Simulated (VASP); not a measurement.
# NbAu2 (P6/mmm) in VASP: notebook

NbAu2 is run at these levels: r2SCAN; tasks: single point, relaxation of the atoms.

Everything below comes from runs of VASP 6.6.1. Logs are shortened: lines on timing, memory, paths and dates and some standing lists are left out, and cuts for length are marked.

## 1. The cell of the first run

It takes space group P6/mmm (No. 191, hexagonal). Conventional cell: a = 4.661 Å, b = 4.661 Å, c = 2.745 Å, α = 90.00°, β = 90.00°, γ = 120.00°. Within 3.6 Å of Nb (site symmetry 6/mmm) lie 2 Nb at 2.75 Å and 12 Au at 3.02 Å. Au (site symmetry -6m2) has 5 Au at 2.69 to 2.75 Å and 6 Nb at 3.02 Å within 3.5 Å.

## 2. Single point, r2SCAN

Contents of POSCAR:

```
NbAu2
1.0
    4.6609995192      0.0000000000      0.0000000000
   -2.3304997596      4.0365439907      0.0000000000
    0.0000000000      0.0000000000      2.7452530600
Nb Au
1 2
Direct
    0.0000000000      0.0000000000      0.0000000000
    0.3333333333      0.6666666667      0.5000000000
    0.6666666667      0.3333333333      0.5000000000
```

Contents of INCAR.step1:

```
PREC     = Accurate       # precision mode
ENCUT    = 520            # plane-wave cutoff, eV
ISMEAR   = -1             # smearing method
SIGMA    = 0.1            # smearing width, eV
LREAL    = F              # projectors in reciprocal space
LASPH    = T              # aspherical terms in the spheres
NELM     = 80             # most SCF steps
NBANDS   = 24             # bands
GGA      = PE             # functional
ALGO     = Normal         # electronic algorithm
EDIFF    = 1E-4           # SCF threshold, eV
LWAVE    = T              # write WAVECAR
LCHARG   = F              # write CHGCAR
```

Contents of INCAR.step2:

```
PREC     = Accurate       # precision mode
ENCUT    = 520            # plane-wave cutoff, eV
EDIFF    = 1E-7           # SCF threshold, eV
ISMEAR   = -1             # smearing method
SIGMA    = 0.1            # smearing width, eV
LREAL    = F              # projectors in reciprocal space
LASPH    = T              # aspherical terms in the spheres
NELM     = 80             # most SCF steps
ALGO     = Normal         # electronic algorithm
ISIF     = 2              # what is computed and relaxed
LWAVE    = F              # write WAVECAR
LCHARG   = T              # write CHGCAR
METAGGA  = R2SCAN         # meta-GGA
LMIXTAU  = T            
LELF     = T              # ELF
LVHAR    = T            
NBANDS   = 24             # bands
ISTART   = 1
```

Contents of KPOINTS:

```
regular mesh
0
Gamma
  8 8 12
```

Potentials or basis: VASP PAW PBE potentials, release 64 (Nb_sv, Au).

On the command line:

```bash
cat potpaw_PBE.64/Nb_sv/POTCAR potpaw_PBE.64/Au/POTCAR > POTCAR
cp INCAR.step1 INCAR
mpirun -np 1 vasp_std > vasp.out
cp INCAR.step2 INCAR
mpirun -np 1 vasp_std > vasp.out
```

OUTCAR:

```text
PREC = Accurate
   ENCUT = 520
   EDIFF = 1E-7
   ISMEAR = -1
   LREAL = F
   LASPH = T
   NELM = 80
   ISIF = 2
   METAGGA = R2SCAN
   ISTART = 1

 ion  position               nearest neighbor table
   1  0.000  0.000  0.000-   2 3.02   3 3.02   2 3.02   3 3.02   3 3.02   3 3.02   2 3.02   2 3.02
                             3 3.02   3 3.02   2 3.02   2 3.02
   2  0.333  0.667  0.500-   3 2.69   3 2.69   3 2.69   1 3.02   1 3.02   1 3.02   1 3.02   1 3.02
                             1 3.02
   3  0.667  0.333  0.500-   2 2.69   2 2.69   2 2.69   1 3.02   1 3.02   1 3.02   1 3.02   1 3.02
                             1 3.02

  LATTYP: Found a hexagonal cell.
 ALAT       =     4.6609995192
 C/A-ratio  =     0.5889837681

  Lattice vectors:

 A1 = (   4.6609995192,   0.0000000000,   0.0000000000)
 A2 = (  -2.3304997596,   4.0365439907,   0.0000000000)
 A3 = (   0.0000000000,   0.0000000000,   2.7452530600)

Analysis of symmetry for initial positions (statically):
=====================================================================
 Subroutine PRICEL returns:
 Original cell was already a primitive cell.

 Routine SETGRP: Setting up the symmetry group for a
 hexagonal supercell.

 Subroutine GETGRP returns: Found 24 space group operations
 (whereof 24 operations were pure point group operations)
 out of a pool of 24 trial point group operations.

The static configuration has the point symmetry D_6h.

Analysis of symmetry for dynamics (positions and initial velocities):
=====================================================================
 Subroutine PRICEL returns:
 Original cell was already a primitive cell.

 Routine SETGRP: Setting up the symmetry group for a
 hexagonal supercell.

 Subroutine GETGRP returns: Found 24 space group operations
 (whereof 24 operations were pure point group operations)
 out of a pool of 24 trial point group operations.

The dynamic configuration has the point symmetry D_6h.

 Subroutine INISYM returns: Found 24 space group operations
 (whereof 24 operations are pure point group operations),
 and found     1 'primitive' translations

----------------------------------------------------------------------------------------

                                     Primitive cell

  volume of cell :      51.6501

  direct lattice vectors                    reciprocal lattice vectors
     4.660999519  0.000000000  0.000000000     0.214546257  0.123868339  0.000000000
[... 81 lines left out ...]
   ICHARG =      0    charge: 1-file 2-atom 10-const
   ISPIN  =      1    spin polarized calculation?
   LNONCOLLINEAR =      F non collinear calculations
   LSORBIT =      F    spin-orbit coupling
   LASPH  =      T    aspherical Exc in radial PAW
   ENCUT  =  520.0 eV  38.22 Ry    6.18 a.u.   8.67  8.67  5.10*2*pi/ulx,y,z
   NELM   =     80;   NELMIN=  2; NELMDL=  0     # of ELM steps
   EDIFF  = 0.1E-06   stopping-criterion for ELM
   LREAL  =      F    real-space projection
   EDIFFG = 0.1E-05   stopping-criterion for IOM
   NSW    =      0    number of steps for IOM
   IBRION =     -1    ionic relax: 0-MD 1-quasi-New 2-CG
   NFREE  =      0    steps in history (QN), initial steepest desc. (CG)
   ISIF   =      2    stress and relaxation
   ISYM   =      2    0-nonsym 1-usesym 2-fastsym
   POTIM  = 0.5000    time-step for ionic-motion
   TEBEG  =    0.0;   TEEND  =   0.0 temperature during run
   PSTRESS=    0.0 pullay stress
   NELECT =      35.0000    total number of electrons
   NUPDOWN=      -1.0000    fix difference up-down
   EMIN   =  10.00;   EMAX   =-10.00  energy-range for DOS
   EFERMI =   0.00;   METHOD = LEGACY
   ISMEAR =    -1;   SIGMA  =   0.10  broadening in eV -4-tet -1-fermi 0-gaus
   EFERMI_NEDOS =   21; number of points for ismear=-14 and -15
   IALGO  =     38    algorithm
   IMIX   =      4    mixing-type and parameters
     AMIX     =   0.40;   BMIX     =  1.00
     AMIX_MAG =   1.60;   BMIX_MAG =  1.00
  volume/ion in A,a.u.               =      17.22       116.18
  Fermi-wavevector in a.u.,A,eV,Ry     =   1.437939  2.717311 28.132339  2.067669
  Thomas-Fermi vector in A             =   2.556961
   LORBIT       =      0    0 simple, 1 ext, 2 COOP (PROOUT), +10 PAW based schemes
   METAGGA = R2SCAN    functional components
   LHFCALC =     F    Hartree Fock is set to
   AEXX    =    0.0000 exact exchange contribution
   IVDW    =     0    specifies the selected vdW correction
   LEPSILON=     F    determine dielectric tensor
   LRPA    =     F    only Hartree local field effects (RPA)
 non-spin polarized calculation
  energy-cutoff  :      520.00
  volume of cell :       51.65
 maximum number of plane-waves:      1412
 NGX is ok and might be reduce to    36
   NGX = 17   NGY = 17   NGZ = 11

 number of electron      34.9999994 magnetization

 Free energy of the ion-electron system (eV)
  ---------------------------------------------------
  ext. energy  EPLUGINS =         0.00000000
  ---------------------------------------------------
  free energy    TOTEN  =      -126.53526208 eV

  energy without entropy =     -126.49614951  energy(sigma->0) =     -126.51570580

 E-fermi :  10.8797     XC(G=0): -13.7675

 val. band max:       10.8782604228   @ k =   0.1250   0.1250   0.2500
 cond. band min:      10.8996647925   @ k =   0.2500   0.0000   0.2500
 fundamental gap:      0.0214043697
 Fermi energy:        10.8796524423

 k-point     1 :       0.0000    0.0000    0.0000
  band No.  band energies     occupation
      1     -46.7000      2.00000
      2     -22.1128      2.00000
      3     -22.1128      2.00000
      4     -21.1256      2.00000
      5       0.8263      2.00000
      6       3.3028      2.00000
[... 637 lines left out ...]
     23      16.5791      0.00000
     24      21.2195      0.00000

 [... further k-points ...]
[... 5 lines left out ...]
  --------------------------------------------------------------------------------------
  -------------------------------------------------------------------------------------
  Total        0.0153291      0.0153291      0.0315620      0.0000000      0.0000000      0.0000000
  in kB        0.4755058      0.4755058      0.9790475      0.0000000      0.0000000      0.0000000
  external PRESSURE =       0.6433530 kB  Pullay stress =       0.0000000 kB

 VOLUME and BASIS-vectors are now :
 -----------------------------------------------------------------------------
  energy-cutoff  :      520.00
  volume of cell :       51.65
      direct lattice vectors                 reciprocal lattice vectors
     4.660999519  0.000000000  0.000000000     0.214546257  0.123868339  0.000000000
    -2.330499760  4.036543991  0.000000000     0.000000000  0.247736678  0.000000000
     0.000000000  0.000000000  2.745253060     0.000000000  0.000000000  0.364265144

 POSITION                                       TOTAL-FORCE (eV/Angst)
 -----------------------------------------------------------------------------------
      0.00000      0.00000      0.00000         0.000000      0.000000     -0.000000
     -0.00000      2.69103      1.37263        -0.000000      0.000000     -0.000000
      2.33050      1.34551      1.37263         0.000000      0.000000      0.000000
 -----------------------------------------------------------------------------------
    total drift:                                0.000000      0.000000     -0.000000

  FREE ENERGIE OF THE ION-ELECTRON SYSTEM (eV)
  ---------------------------------------------------
  free  energy   TOTEN  =      -126.5352620816 eV

  energy  without entropy=     -126.4961495121  energy(sigma->0) =     -126.51570580
```

OUTCAR.step1:

```text
PREC = Accurate
   ENCUT = 520
   ISMEAR = -1
   LREAL = F
   LASPH = T
[... 876 lines left out ...]
      0.00000      0.00000      0.00000         0.000000      0.000000     -0.000000
     -0.00000      2.69103      1.37263         0.000000      0.000000      0.000000
      2.33050      1.34551      1.37263        -0.000000      0.000000     -0.000000
 -----------------------------------------------------------------------------------
    total drift:                                0.000000      0.000000     -0.000000

  FREE ENERGIE OF THE ION-ELECTRON SYSTEM (eV)
  ---------------------------------------------------
  free  energy   TOTEN  =       -17.1057485085 eV

  energy  without entropy=      -17.0656785007  energy(sigma->0) =      -17.08571350
```

Wall time 3.1 min (1 thread of Intel Xeon Platinum 8488C (Sapphire Rapids), shared host); peak memory 0.22 GiB.

What came out:

- Free energy: -126.5353 eV
- Pressure: 0.1 GPa
- Band gap on the k mesh: zero (an odd number of electrons rules out a gap without spin polarisation)

Caveat: the PAW data sets were made with another functional, which shifts forces and pressure a little; spin-orbit coupling is left out, which moves the levels of the heavy elements.

(Part 1 of 2 ends here.)

The gap in the log of VASP goes by the Fermi energy; the results here count the filled bands.